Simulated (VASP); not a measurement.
# Si (Fddd) in VASP: notebook

The runs below take Si through single point, with PBE.

Program: VASP 6.6.1. These are calculated values, not measurements. Logs are shortened: lines on timing, memory, paths and dates and some standing lists are left out, and cuts for length are marked.

## Step 1: The cell of the first run

It takes space group Fddd (No. 70, orthorhombic). Conventional cell: a = 5.265 Å, b = 5.278 Å, c = 5.866 Å, α = 90.00°, β = 90.00°, γ = 90.00°. Si (site symmetry 222) has 4 Si at 2.37 Å within 3.1 Å.

## Step 2: Single point, PBE

The input, INCAR:

```
PREC     = Accurate       # precision mode
ENCUT    = 520            # plane-wave cutoff, eV
EDIFF    = 1E-6           # SCF threshold, eV
ISMEAR   = 0              # smearing method
SIGMA    = 0.05           # smearing width, eV
LREAL    = False          # projectors in reciprocal space
LASPH    = True           # aspherical terms in the spheres
NELM     = 60             # most SCF steps
ALGO     = Normal         # electronic algorithm
ISIF     = 2              # what is computed and relaxed
LWAVE    = False          # write WAVECAR
LCHARG   = True           # write CHGCAR
GGA      = PE             # functional
LELF     = True           # ELF
LVHAR    = True         
NBANDS   = 11             # bands
```

The input, KPOINTS:

```
regular mesh
0
Gamma
  8 8 8
```

The input, POSCAR:

```
Si
1.0
    0.0000000000      2.9331601050      2.6391603742
    2.6323231712      0.0000000000      2.6391603742
    2.6323231712      2.9331601050      0.0000000000
Si
2
Direct
    0.5000000000      0.5000000000      0.5000000000
    0.7500000000      0.7500000000      0.7500000000
```

Potentials or basis: VASP PAW PBE potentials, release 64 (Si).

Command:

```sh
cat potpaw_PBE.64/Si/POTCAR > POTCAR
mpirun -np 1 vasp_std > vasp.out
```

OUTCAR:

```text
PREC = Accurate
   ENCUT = 520
   EDIFF = 1E-6
   ISMEAR = 0
   LREAL = False
   LASPH = True
   NELM = 60
   ISIF = 2
   GGA = PE

 ion  position               nearest neighbor table
   1  0.500  0.500  0.500-   2 2.37   2 2.37   2 2.37   2 2.37
   2  0.750  0.750  0.750-   1 2.37   1 2.37   1 2.37   1 2.37

  LATTYP: Found a face centered orthorhombic cell.
 ALAT       =     5.2646463424
 B/A-ratio  =     1.0025974026
 C/A-ratio  =     1.1142857143

  Lattice vectors:

 A1 = (   0.0000000000,   2.9331601050,  -2.6391603742)
 A2 = (   2.6323231712,   2.9331601050,   0.0000000000)
 A3 = (   2.6323231712,   0.0000000000,  -2.6391603742)

Analysis of symmetry for initial positions (statically):
=====================================================================
 Subroutine PRICEL returns:
 Original cell was already a primitive cell.

 Routine SETGRP: Setting up the symmetry group for a
 face centered orthorhombic supercell.

 Subroutine GETGRP returns: Found  8 space group operations
 (whereof  4 operations were pure point group operations)
 out of a pool of  8 trial point group operations.

The static configuration has the point symmetry D_2 .
 The point group associated with its full space group is D_2h.

Analysis of symmetry for dynamics (positions and initial velocities):
=====================================================================
 Subroutine PRICEL returns:
 Original cell was already a primitive cell.

 Routine SETGRP: Setting up the symmetry group for a
 face centered orthorhombic supercell.

 Subroutine GETGRP returns: Found  8 space group operations
 (whereof  4 operations were pure point group operations)
 out of a pool of  8 trial point group operations.

The dynamic configuration has the point symmetry D_2 .
 The point group associated with its full space group is D_2h.

 Subroutine INISYM returns: Found  8 space group operations
 (whereof  4 operations are pure point group operations),
 and found     1 'primitive' translations

----------------------------------------------------------------------------------------

                                     Primitive cell

  volume of cell :      40.7540

  direct lattice vectors                    reciprocal lattice vectors
     0.000000000  2.933160105  2.639160374    -0.189946282  0.170464612  0.189454193
     2.632323171  0.000000000  2.639160374     0.189946282 -0.170464612  0.189454193
     2.632323171  2.933160105  0.000000000     0.189946282  0.170464612 -0.189454193

  length of vectors
     3.945705980  3.727504897  3.941136065     0.317853214  0.317853214  0.317853214

  position of ions in fractional coordinates (direct lattice)
     0.500000000  0.500000000  0.500000000
     0.750000000  0.750000000  0.750000000

  ion indices of the primitive-cell ions
   primitive index   ion index
                 1           1
                 2           2

----------------------------------------------------------------------------------------

 KPOINTS: regular mesh

Automatic generation of k-mesh.
 Grid dimensions read from file:
 generate k-points for:    8    8    8

 Generating k-lattice:

  Cartesian coordinates                     Fractional coordinates (reciprocal lattice)
    -0.023743285  0.021308077  0.023681774     0.125000000 -0.000000000 -0.000000000
     0.023743285 -0.021308077  0.023681774     0.000000000  0.125000000  0.000000000
     0.023743285  0.021308077 -0.023681774     0.000000000  0.000000000  0.125000000

  Length of vectors
     0.039731652  0.039731652  0.039731652

  Shift w.r.t. Gamma in fractional coordinates (k-lattice)
     0.000000000  0.000000000  0.000000000

 Subroutine IBZKPT returns following result:
 ===========================================

 Found     95 irreducible k-points:

 Following reciprocal coordinates:
            Coordinates               Weight
  0.000000  0.000000  0.000000      1.000000
  0.125000 -0.000000  0.000000      8.000000
  0.250000 -0.000000  0.000000      8.000000
  0.375000 -0.000000  0.000000      8.000000
  0.500000 -0.000000  0.000000      4.000000
  0.125000  0.125000  0.000000      2.000000
[... 16 lines left out ...]
  0.250000 -0.000000  0.125000      8.000000
  0.375000  0.000000  0.125000      8.000000
 [... further k-points ...]
   k-points           NKPTS =     95   k-points in BZ     NKDIM =     95   number of bands    NBANDS=     11
   number of dos      NEDOS =    301   number of ions     NIONS =      2
   total plane-waves  NPLWV =  25200
   dimension x,y,z NGX =    30 NGY =   28 NGZ =   30
   dimension x,y,z NGXF=    60 NGYF=   56 NGZF=   60
   ions per type =               2
   NGX,Y,Z   is equivalent  to a cutoff of  12.64, 12.49, 12.65 a.u.
   NGXF,Y,Z  is equivalent  to a cutoff of  25.28, 24.98, 25.31 a.u.
 SYSTEM =  unknown system
   PREC   = accura    normal or accurate (medium, high low for compatibility)
   ISTART =      0    job   : 0-new  1-cont  2-samecut
   ICHARG =      2    charge: 1-file 2-atom 10-const
   ISPIN  =      1    spin polarized calculation?
   LNONCOLLINEAR =      F non collinear calculations
   LSORBIT =      F    spin-orbit coupling
   LASPH  =      T    aspherical Exc in radial PAW
   ENCUT  =  520.0 eV  38.22 Ry    6.18 a.u.   7.34  6.93  7.33*2*pi/ulx,y,z
   NELM   =     60;   NELMIN=  2; NELMDL= -5     # of ELM steps
   EDIFF  = 0.1E-05   stopping-criterion for ELM
   LREAL  =      F    real-space projection
   EDIFFG = 0.1E-04   stopping-criterion for IOM
   NSW    =      0    number of steps for IOM
   IBRION =     -1    ionic relax: 0-MD 1-quasi-New 2-CG
   NFREE  =      0    steps in history (QN), initial steepest desc. (CG)
   ISIF   =      2    stress and relaxation
   ISYM   =      2    0-nonsym 1-usesym 2-fastsym
   POTIM  = 0.5000    time-step for ionic-motion
   TEBEG  =    0.0;   TEEND  =   0.0 temperature during run
   PSTRESS=    0.0 pullay stress
   NELECT =       8.0000    total number of electrons
   NUPDOWN=      -1.0000    fix difference up-down
   EMIN   =  10.00;   EMAX   =-10.00  energy-range for DOS
   EFERMI =   0.00;   METHOD = LEGACY
   ISMEAR =     0;   SIGMA  =   0.05  broadening in eV -4-tet -1-fermi 0-gaus
   EFERMI_NEDOS =   21; number of points for ismear=-14 and -15
   IALGO  =     38    algorithm
   IMIX   =      4    mixing-type and parameters
     AMIX     =   0.40;   BMIX     =  1.00
     AMIX_MAG =   1.60;   BMIX_MAG =  1.00
  volume/ion in A,a.u.               =      20.38       137.51
  Fermi-wavevector in a.u.,A,eV,Ry     =   0.951440  1.797960 12.316502  0.905237
  Thomas-Fermi vector in A             =   2.079910
   LORBIT       =      0    0 simple, 1 ext, 2 COOP (PROOUT), +10 PAW based schemes
   GGA     = PE    functional components
   LHFCALC =     F    Hartree Fock is set to
   AEXX    =    0.0000 exact exchange contribution
   IVDW    =     0    specifies the selected vdW correction
   LEPSILON=     F    determine dielectric tensor
   LRPA    =     F    only Hartree local field effects (RPA)
 non-spin polarized calculation
 Gauss-broadening in eV      SIGMA  =   0.05
  energy-cutoff  :      520.00
  volume of cell :       40.75
 maximum number of plane-waves:      1114
 NGX is ok and might be reduce to    30
   NGX = 15   NGY = 13   NGZ = 15

 number of electron       8.0000000 magnetization

 Free energy of the ion-electron system (eV)
  ---------------------------------------------------
  ext. energy  EPLUGINS =         0.00000000
  ---------------------------------------------------
  free energy    TOTEN  =       -10.74146253 eV

  energy without entropy =      -10.74125183  energy(sigma->0) =      -10.74135718

 E-fermi :   5.9778     XC(G=0):  -9.3531

 val. band max:        5.9644646315   @ k =   0.0000   0.0000   0.0000
 cond. band min:       6.0054949875   @ k =   0.0000   0.3750   0.3750
 fundamental gap:      0.0410303560
 Fermi energy:         5.9778380164

 k-point     1 :       0.0000    0.0000    0.0000
  band No.  band energies     occupation
      1      -6.1713      2.00000
      2       5.1078      2.00000
      3       5.9508      1.55632
      4       5.9645      1.29476
      5       8.1441      0.00000
      6       8.1543      0.00000
      7       8.5245      0.00000
      8       8.6317      0.00000
      9      12.4200      0.00000
     10      13.5613      0.00000
     11      14.3774      0.00000

 k-point     2 :       0.1250   -0.0000    0.0000
  band No.  band energies     occupation
      1      -5.9690      2.00000
      2       4.0057      2.00000
      3       5.1358      2.00000
      4       5.7192      2.00000
      5       7.9547      0.00000
      6       8.5839      0.00000
      7       8.8680      0.00000
      8      10.0590      0.00000
      9      12.2122      0.00000
     10      13.7048      0.00000
     11      14.3316      0.00000

 k-point     3 :       0.2500   -0.0000    0.0000
  band No.  band energies     occupation
      1      -5.3793      2.00000
      2       1.7745      2.00000
      3       4.5172      2.00000
      4       5.3499      2.00000
      5       7.3648      0.00000
      6       9.2333      0.00000
      7       9.2895      0.00000
      8      11.9583      0.00000
      9      12.9994      0.00000
     10      13.1820      0.00000
     11      14.8226      0.00000

 k-point     4 :       0.3750   -0.0000    0.0000
  band No.  band energies     occupation
      1      -4.4956      2.00000
      2      -0.2089      2.00000
      3       4.1054      2.00000
      4       5.1109      2.00000
      5       6.9091      0.00000
      6       9.1424      0.00000
      7       9.4841      0.00000
      8      13.5653      0.00000
      9      14.0062      0.00000
     10      14.0376      0.00000
     11      15.7299      0.00000

 k-point     5 :       0.5000   -0.0000    0.0000
  band No.  band energies     occupation
      1      -3.8672      2.00000
      2      -1.2145      2.00000
      3       3.9621      2.00000
      4       5.0336      2.00000
      5       6.7456      0.00000
      6       9.0637      0.00000
      7       9.4316      0.00000
      8      13.4720      0.00000
      9      15.6946      0.00000
     10      16.1294      0.00000
     11      16.3789      0.00000
[... 211 lines left out ...]
 k-point    21 :       0.5000    0.5000    0.0000
  band No.  band energies     occupation
      1      -1.8787      2.00000
      2      -1.8787      2.00000
      3       2.6443      2.00000
      4       2.6443      2.00000
      5       6.1615      0.00000
      6       6.1615      0.00000
      7      14.6236      0.00000
      8      14.6236      0.00000
      9      16.7614      0.00000
     10      16.7614      0.00000
     11      17.6362      0.00000

 k-point    22 :       0.1250    0.0000    0.1250
  band No.  band energies     occupation
      1      -5.9334      2.00000
      2       3.7728      2.00000
      3       5.2188      2.00000
      4       5.2279      2.00000
      5       8.0971      0.00000
      6       9.2265      0.00000
      7       9.2438      0.00000
      8       9.8887      0.00000
      9      11.0429      0.00000
     10      14.4402      0.00000
     11      14.6372      0.00000

 k-point    23 :       0.2500   -0.0000    0.1250
  band No.  band energies     occupation
      1      -5.4997      2.00000
      2       2.2870      2.00000
      3       4.3157      2.00000
      4       4.7883      2.00000
      5       8.3171      0.00000
      6       9.0760      0.00000
      7      10.0966      0.00000
      8      10.3387      0.00000
      9      12.3371      0.00000
     10      14.4219      0.00000
     11      15.5823      0.00000

 k-point    24 :       0.3750    0.0000    0.1250
  band No.  band energies     occupation
      1      -4.7148      2.00000
      2       0.4527      2.00000
      3       3.4258      2.00000
      4       4.6003      2.00000
      5       8.3901      0.00000
      6       8.6336      0.00000
      7      10.4208      0.00000
      8      11.7246      0.00000
      9      14.5596      0.00000
     10      14.8214      0.00000
     11      15.3764      0.00000

 [... further k-points ...]

------------------------ aborting loop because EDIFF is reached ----------------------------------------

  FORCE on cell =-STRESS in cart. coord.  units (eV):
  Direction    XX          YY          ZZ          XY          YZ          ZX
  --------------------------------------------------------------------------------------
  -------------------------------------------------------------------------------------
  Total        1.0334450     -2.0464783      1.0055208      0.0000000      0.0000000      0.0000000
  in kB       40.6281635    -80.4538777     39.5303692      0.0000000      0.0000000      0.0000000
  external PRESSURE =      -0.0984483 kB  Pullay stress =       0.0000000 kB

 VOLUME and BASIS-vectors are now :
 -----------------------------------------------------------------------------
  energy-cutoff  :      520.00
  volume of cell :       40.75
      direct lattice vectors                 reciprocal lattice vectors
     0.000000000  2.933160105  2.639160374    -0.189946282  0.170464612  0.189454193
     2.632323171  0.000000000  2.639160374     0.189946282 -0.170464612  0.189454193
     2.632323171  2.933160105  0.000000000     0.189946282  0.170464612 -0.189454193

 POSITION                                       TOTAL-FORCE (eV/Angst)
 -----------------------------------------------------------------------------------
      2.63232      2.93316      2.63916        -0.000000     -0.000000     -0.000000
      3.94848      4.39974      3.95874         0.000000      0.000000      0.000000
 -----------------------------------------------------------------------------------
    total drift:                                0.000000     -0.000000     -0.000000

  FREE ENERGIE OF THE ION-ELECTRON SYSTEM (eV)
  ---------------------------------------------------
  free  energy   TOTEN  =       -10.7414625272 eV

  energy  without entropy=      -10.7412518279  energy(sigma->0) =      -10.74135718
```

Wall time 40 s (1 thread of Intel Xeon Platinum 8259CL at 2.50GHz (Skylake/Cascade Lake), shared host); peak memory 0.17 GiB.

What came out:

| Property | Result |
| --- | --- |
| Free energy | -10.7415 eV |
| Pressure | 0.0 GPa |
| Band gap on the k mesh | 0.04 eV, indirect (least direct gap 1.71 eV) |

Levels at points of the mesh, in eV from the valence-band top:
```tsv
k point	band 1	band 2	band 3	band 4	band 5	band 6	band 7	band 8
(0.00, 0.00, 0.00)	-12.14	-0.86	-0.01	0.00	2.18	2.19	2.56	2.67
(0.50, 0.00, 0.00)	-9.83	-7.18	-2.00	-0.93	0.78	3.10	3.47	7.51
(0.50, 0.50, 0.00)	-7.84	-7.84	-3.32	-3.32	0.20	0.20	8.66	8.66
(0.50, 0.00, 0.50)	-8.46	-8.46	-2.53	-2.53	1.03	1.03	9.67	9.67
(0.00, 0.50, 0.50)	-7.83	-7.83	-3.34	-3.34	0.18	0.18	8.69	8.69
```

Caveat: the cell differs from its parent crystal (strain +e along x and -e along y -0.0550, strain +e along z and -e/2 along x and y -0.0350). A k mesh can miss the band edges.

[end of part 1 of 2]
